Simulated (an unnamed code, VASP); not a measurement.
## PtS2: VASP beside the unnamed code

One calculation is typed for both programs; each brings its own data sets. How far apart do they land? Of the first pair: The structure shown is the start of the unnamed-code relaxation below; VASP solves that cell, so the two are compared at the walk's first step.

Program: the unnamed code. Level of theory: plane waves, with VASP 6.6.1 beside it; PBE. Results are calculated unless marked as measured.

**1. Starting point**

The cell holds 3 atoms: 1 Pt and 2 S. Its edges and angles: a = 3.457 Å, b = 3.457 Å, c = 28.499 Å, α = 90.0°, β = 90.0°, γ = 120.0°. Vacuum lies along c. The height across the vacuum is the one that the program set for its solve, not the one typed.

**2. The unnamed code: relaxation, PBE**

The unnamed code runs on its default PAW (the set named soft_2) files.

The two programs are compared at the cell with which this relaxation starts, whose forces are those of its first step.

Contents of input.yaml:

```yaml
crystal:
  lattice:
    - [3.45658511, 0.0, 0.0]
    - [-1.72829255, 2.99349051, 0.0]
    - [0.0, 0.0, 18.531]
  atoms:
    - { symbol: Pt, position: [0.33333333, 0.66666667, 0.5] }
    - { symbol: S, position: [0.0, 0.0, 0.5633871] }
    - { symbol: S, position: [0.66666667, 0.33333333, 0.4366129] }
  periodic: [true, true, false]
kpoints:
  mp_grid: { grid: [9, 9, 1] }
scf:
  occupations: { method: fermi_dirac, width: 0.05 }
hamiltonian:
  xc: pbe
  pseudopotentials: { kind: paw }
output:
  forces: true
  stress: true
relax:
  f_tol: 0.02
  max_steps: 40
  cell: {}
```

Command:

```console
dft run input.yaml --threads 4 --pin off --max-ram 8192MiB --backend cpu --events-out ev --progress --plain --runs-dir out
```

Numbers of over 12 decimals in the logs are rounded to 6 here.

Log:

```text
Warning: crystal.periodic: the lattice vector that does not repeat stood 0.000° off the slab's normal, 18.531 Å along it as the deck builds it. The run solves the slab on a vector along the normal, 28.499 Å long, with every atom where it was (on the deck's vector they left 16.18 Å outside them, and the widest stretch free of ions among them is 1.17 Å). A fractional position that the run reports is one of the run's ce [...]
crystal.periodic: the lattice vector that does not repeat stood 0.000° off the slab's normal, 18.531 Å along it as the deck builds it. The run solves the slab on a vector along the normal, 28.499 Å long, with every atom where it was (on the deck's vector they left 16.18 Å outside them, and the widest stretch free of ions among them is 1.17 Å). A fractional position that the run reports is one of the run's cell, which [...]
Engine: dft, aarch64-unknown-linux-gnu
Pseudopotentials: kind: paw
Pseudopotential: Pt, paw, valence charge 18, recommended cutoff 420 eV (normal), Pt.paw
Pseudopotential: S, paw, valence charge 6, recommended cutoff 420 eV (normal), S.paw
Functional definition: PBE
  parameter kappa = 0.804
  parameter beta = 0.066725
  exchange = pbe_x(kappa = kappa, mu = beta*pi^2/3)
  correlation = pbe_c(beta = beta)
Crystal: 3 atoms, lattice volume = 294.881 Å³
Basis set: ecut = 420 eV, 5753 PW (Γ), exchange–correlation on 48×48×384 points (8 copies of the dense FFT grid, shifted against one another)
Bands: 19, of which v1, the nominal top of the filled ones, is band 15 counted from 1 (14 counted from 0)
Symmetry: 12 space group operations
Space group: P-3m1 (ITA 164), of the structure as read, at distance tolerance 6.7e-5 Å
k-points: 12 of 81
Non-local potential: Pt, projectors of the file, l = 0: 3, l = 1: 2, l = 2: 2, l = 3: 1
Non-local potential: S, projectors of the file, l = 0: 2, l = 1: 2, l = 2: 2
PAW form: soft (Blöchl's): semilocal exchange-correlation on the pseudo side does not see the compensation charge
PAW one-centre angular grid: Pt, 590 points (default); XC on 64 Gauss nodes
PAW one-centre angular grid: S, 110 points (default); XC on 64 Gauss nodes
Initial density: superposition of atomic densities (neutral atoms: chi_scale 0, normalization atom), corrected by the library's trained network
Initial wavefunctions: pseudopotential atomic-orbital guess
Functional: x = pbe(κ = 0.804, μ = 0.219515), c = pbe(β = 0.066725)
SCF iter   1: F=—  HF=-14327.952892 eV  |F-HF|=—  |Δ(HF+E_count)|=         —  Δρ=1.36e-3  dr2=5.84e-3  ethr=1.77e-3  ⟨swp⟩=13.8  Hψ=2182  notcnv=0
preconditioner: auto → none  [insulator: Δε(μ)=1.993 eV  Ē_g=9.942 eV  σ=0.050 eV  W_gap=1.00  n_scr=16 (ndim 8)  ℏωp=10.1 eV  f_vac=0.784  D(μ)=0.00/eV (n_scr^D=0)  ε∞_Penn≈2.0]
SCF iter   2: F=—  HF=-14327.951605 eV  |F-HF|=—  |Δ(HF+E_count)|=   1.29e-3  Δρ=6.59e-4  dr2=1.10e-3  ethr=1.95e-5  ⟨swp⟩=3.8  Hψ=724  notcnv=0
[...]
Initial density: handed on by an earlier stage of this run
Initial wavefunctions: those handed on with the density
iter 1 solved again at ethr=2.65e-4 eV; its pass at ethr=3.10e-3 eV (dr2=7.96e-2 eV) is discarded
SCF iter   1: F=—  HF=-14328.262745 eV  |F-HF|=—  |Δ(HF+E_count)|=         —  Δρ=4.38e-3  dr2=8.01e-2  ethr=2.65e-4  ⟨swp⟩=2.1  Hψ=1949  notcnv=0
preconditioner: auto → none  [insulator: Δε(μ)=1.791 eV  Ē_g=9.265 eV  σ=0.050 eV  W_gap=1.00  n_scr=16 (ndim 8)  ℏωp=9.9 eV  f_vac=0.781  D(μ)=0.00/eV (n_scr^D=0)  ε∞_Penn≈2.1]
SCF iter   2: F=—  HF=-14328.270254 eV  |F-HF|=—  |Δ(HF+E_count)|=   7.51e-3  Δρ=4.84e-3  dr2=1.34e-1  ethr=2.65e-4  ⟨swp⟩=3.1  Hψ=446  notcnv=0
SCF iter   3: F=—  HF=-14328.246817 eV  |F-HF|=—  |Δ(HF+E_count)|=   2.34e-2  Δρ=1.36e-3  dr2=2.70e-3  ethr=2.65e-4  ⟨swp⟩=3.5  Hψ=543  notcnv=0
SCF iter   4: F=—  HF=-14328.246971 eV  |F-HF|=—  |Δ(HF+E_count)|=   1.53e-4  Δρ=3.58e-4  dr2=2.09e-4  ethr=8.99e-6  ⟨swp⟩=3.8  Hψ=595  notcnv=0
SCF iter   5: F=—  HF=-14328.247155 eV  |F-HF|=—  |Δ(HF+E_count)|=   1.84e-4  Δρ=8.70e-5  dr2=1.89e-5  ethr=6.97e-7  ⟨swp⟩=3.3  Hψ=474  notcnv=0
SCF iter   6: F=—  HF=-14328.247156 eV  |F-HF|=—  |Δ(HF+E_count)|=   9.95e-7  Δρ=2.10e-5  dr2=6.80e-7  ethr=6.28e-8  ⟨swp⟩=2.7  Hψ=409  notcnv=0
SCF iter   7: F=-14328.247156 eV  HF=-14328.247156 eV  |F-HF|=6.90e-9  |Δ(HF+E_count)|=   2.53e-8  Δρ=6.23e-6  dr2=7.06e-8  ethr=1.00e-9  ⟨swp⟩=7.5  Hψ=1196  notcnv=0
SCF 2 converged in 7 iterations: F = -14328.247156 eV  dr2 = 7.06e-8
relax step   2: F+E_penalty+E_count = -14328.24715612 eV  Δ(F+E_penalty+E_count) = -2.951e-1 eV  max|allowed force component| = 8.969e-2 eV/Å  Δτ_max = 0.0760 Å  P = +0.587 N/m  Ω = 310.744 Å³  energy of the carried Pulay correction = -6.348e-4 eV  fix = [c, alpha, beta]  reactions: c +0.000 N/m  (7 SCF iters, dr2 threshold 3.00e-7 eV, accepted)
[...]
relax step   3: F+E_penalty+E_count = -14328.25197879 eV  Δ(F+E_penalty+E_count) = -4.823e-3 eV  max|allowed force component| = 1.077e-2 eV/Å  Δτ_max = 0.0227 Å  P = +0.056 N/m  Ω = 315.336 Å³  energy of the carried Pulay correction = -8.124e-4 eV  fix = [c, alpha, beta]  reactions: c +0.000 N/m  (7 SCF iters, dr2 threshold 3.00e-7 eV, accepted)
[...]
relax step   4: F+E_penalty+E_count = -14328.25198698 eV  Δ(F+E_penalty+E_count) = -8.194e-6 eV  max|allowed force component| = 2.089e-3 eV/Å  Δτ_max = 0.0003 Å  P = +0.009 N/m  Ω = 315.460 Å³  energy of the carried Pulay correction = -8.171e-4 eV  fix = [c, alpha, beta]  reactions: c +0.000 N/m  (5 SCF iters, dr2 threshold 5.20e-9 eV, accepted)
[...]
relax step   5: F+E_penalty+E_count = -14328.25272169 eV  Δ(F+E_penalty+E_count) = -7.347e-4 eV  max|allowed force component| = 1.676e-3 eV/Å  Δτ_max = 0.0000 Å  P = +0.009 N/m  Ω = 315.460 Å³  fix = [c, alpha, beta]  reactions: c +0.000 N/m  stress off target by 9.07e-3 N/m on what of the cell is left free  SCF on the basis re-selected at this cell (its energy is not comparable with the rows above)  (7 SCF iters)
basis re-selected at this cell: Δ(F+E_penalty+E_count) = -7.347e-4 eV, ΔP = -0.000 N/m vs the last step (what re-selecting the basis moved, of the pressure what is left beyond the Pulay correction that the steps carried, after the strain that the cell walked since its last selection, with what the two solves' SCF thresholds leave and, on support functions, any second-order correction that the steps lacked; it is no m [...]
SCF converged after 7 iterations
Free energy (F): -14328.252722 eV
Harris-Foulkes:  -14328.252722 eV  (|F-HF|=7.58e-9)
Internal energy: -14328.252722 eV  (E = F + TS)
E sigma→0 (E₀):  -14328.252722 eV
Fermi energy:    -5.465815 eV
--- Per-component energies (eV) ---
  E_band       = -806.864775
  E_kinetic    = 848.609466
  E_local      = -47038.515034  (includes V_loc(G=0)·N_el)
  E_nonlocal   = 255.091637
  E_hartree    = 22951.071683
  E_xc         = -455.215366
  E_vxc        = -476.652788  (∫ρ·V_xc dr)
  E_paw        = -10653.782992  (= ΣΔE_a)
  E_vpaw       = -297.541649  (= ΣTr[D̂ρ^β])
  E_aug_tail   = 0.000191  (compensation charges beyond the density's cutoff)
  E_ewald      = 19764.487693
  E_smearing   = -0.000000  (= −TS)
  E_closure    = -0.000000  (closes the sum)
  Σ components = -14328.252722   (vs F -14328.252722, Δ=0.00e0)
--- Forces (eV/Å), atoms counted from 1 ---
  atom   1  Pt    -0.00000000    -0.00000000     0.00000000
  atom   2  S      0.00000000     0.00000000     0.00167553
  atom   3  S     -0.00000000    -0.00000000    -0.00167553
  max |Σ_I F_I| component: 6.94e-18 eV/Å
--- 2D stress c σ (N/m, compression-positive) ---
        0.009074       0.000000      -0.000000
        0.000000       0.009074      -0.000000
       -0.000000      -0.000000       0.000000
  P = ½ c Tr σ = 0.0091 N/m
--- Relaxed structure (4 steps of the walk, 4 accepted, 1 SCFs on fresh bases) ---
  F+E_penalty+E_count = -14328.25272169 eV   max|allowed force component| = 1.676e-3 eV/Å   (the final SCF, on the basis selected at the relaxed cell)
  cell:  # Å, volume = 315.4600 Å³
    - [3.575163, -2.9857807140767452e-9, 0]
    - [-1.787581, 3.096182, 0]
    - [0, 0, 28.4985054004]
  atoms:
    - { symbol: Pt, position: [0.333333, 0.666667, 0.325122] }
    - { symbol: S, position: [1.3255646723623885e-18, 6.627823361811933e-19, 0.368221] }
    - { symbol: S, position: [0.666667, 0.333333, 0.282024] }
```

It took 5.9 s on 4 threads of Arm Neoverse V1, shared host; peak memory 0.57 GiB.

**3. VASP: single point, PBE, start cell, pair 1**

The same cell, functional, mesh and smearing now go to VASP, with its own data sets.

Lines of VASP's logs that name or quote its potential files are left out.

Contents of INCAR:

```
SYSTEM = PtS2
PREC = Accurate
ENCUT = 400
EDIFF = 1E-06
NELM = 120
ISMEAR = -1
SIGMA = 0.05
LREAL = .FALSE.
ALGO = Normal
GGA = PE
NBANDS = 17
LASPH = .TRUE.
LORBIT = 11
LWAVE = .FALSE.
LCHARG = .FALSE.
ISIF = 2
LDIPOL = .TRUE.
IDIPOL = 3
DIPOL = 0.5 0.5 0.325
LVHAR = .TRUE.
GGA_COMPAT = .FALSE.
EFERMI = MIDGAP
NELMDL = -8
KPAR = 2
```

Contents of POSCAR:

```
PtS2
1.0
    3.4565850000      0.0000000000      0.0000000000
   -1.7282930000      2.9934910000      0.0000000000
    0.0000000000      0.0000000000     28.4985050000
Pt S
1 2
Direct
    0.3333333184      0.6666664440      0.3251223178
    0.0000000000      0.0000000000      0.3663394273
    0.6666668039      0.3333332220      0.2839052084
```

Contents of KPOINTS:

```
Automatic mesh
0
Gamma
9 9 1
0 0 0
```

The projector-augmented-wave data sets are Pt and S (PBE family, release 64).

Command:

```console
mpirun -np 2 vasp_std
```

Log:

```text
[banner, memory and clock lines left out]
running    2 mpi-ranks, on    1 nodes
 distrk:  each k-point on    1 cores,    2 groups
 distr:  one band on    1 cores,    1 groups

 POSCAR found type information on POSCAR PtS
 POSCAR found :  2 types and       3 ions
 LDA part: xc-table for (Slater+PW92), standard interpolation
 POSCAR, INCAR and KPOINTS ok, starting setup
 FFT: planning ... GRIDC
 FFT: planning ... GRID_SOFT
 FFT: planning ... GRID
 WAVECAR not read
 entering main loop
       N       E                     dE             d eps       ncg     rms          rms(c)
DAV:   1     0.169405845103E+03    0.16941E+03   -0.62557E+03   408   0.746E+02
DAV:   2     0.191955949933E+01   -0.16749E+03   -0.15779E+03   681   0.162E+02
DAV:   3    -0.162986382842E+02   -0.18218E+02   -0.18124E+02   536   0.689E+01
DAV:   4    -0.165829281901E+02   -0.28429E+00   -0.28384E+00   582   0.104E+01
DAV:   5    -0.165885663762E+02   -0.56382E-02   -0.56360E-02   573   0.138E+00
DAV:   6    -0.165887951623E+02   -0.22879E-03   -0.22878E-03   636   0.259E-01
DAV:   7    -0.165887995020E+02   -0.43397E-05   -0.43396E-05   613   0.290E-02
DAV:   8    -0.165887997507E+02   -0.24873E-06   -0.24920E-06   550   0.609E-03    0.216E+01
DAV:   9    -0.153424414512E+02    0.12464E+01   -0.72969E+00   475   0.250E+01    0.131E+01
DAV:  10    -0.152540980420E+02    0.88343E-01   -0.18345E+00   456   0.134E+01    0.494E+00
DAV:  11    -0.151761924503E+02    0.77906E-01   -0.15857E-01   467   0.431E+00    0.993E-01
DAV:  12    -0.151729972514E+02    0.31952E-02   -0.38477E-02   480   0.161E+00    0.280E-01
DAV:  13    -0.151732501537E+02   -0.25290E-03   -0.21948E-03   577   0.313E-01    0.379E-01
DAV:  14    -0.151732753580E+02   -0.25204E-04   -0.10754E-03   510   0.309E-01    0.360E-01
DAV:  15    -0.151733172698E+02   -0.41912E-04   -0.25313E-04   538   0.132E-01    0.278E-01
DAV:  16    -0.151732994081E+02    0.17862E-04   -0.12953E-05   579   0.264E-02    0.250E-01
DAV:  17    -0.151732802820E+02    0.19126E-04   -0.20633E-05   519   0.230E-02    0.193E-01
DAV:  18    -0.151732682764E+02    0.12006E-04   -0.11904E-05   539   0.207E-02    0.148E-01
DAV:  19    -0.151732585467E+02    0.97297E-05   -0.18935E-05   494   0.207E-02    0.870E-02
DAV:  20    -0.151732581900E+02    0.35669E-06   -0.16730E-05   510   0.197E-02    0.329E-02
DAV:  21    -0.151732618506E+02   -0.36605E-05   -0.71954E-06   493   0.126E-02    0.364E-03
DAV:  22    -0.151732629467E+02   -0.10962E-05   -0.18148E-07   451   0.293E-03    0.409E-03
DAV:  23    -0.151732632879E+02   -0.34117E-06   -0.68611E-08   467   0.155E-03
   1 F= -.15173263E+02 E0= -.15173263E+02  d E =-.120515E-08
```

(Part 1 of 2 ends here.)

[Lines on the potential files, build, host, timing and source positions are cut from VASP's logs without a mark.]

[Logs are printed without paths, hosts, clocks, repeated set-up lines and the standing remarks that a program may print on its own settings, such as how far it seeks lower states.]

[Hosts, paths, dates, database ids (printed as entryN), source tags and the programs' standing remarks are cut or masked in the printed files.]

[VASP runs that did not converge can be left out without a line of their own.]
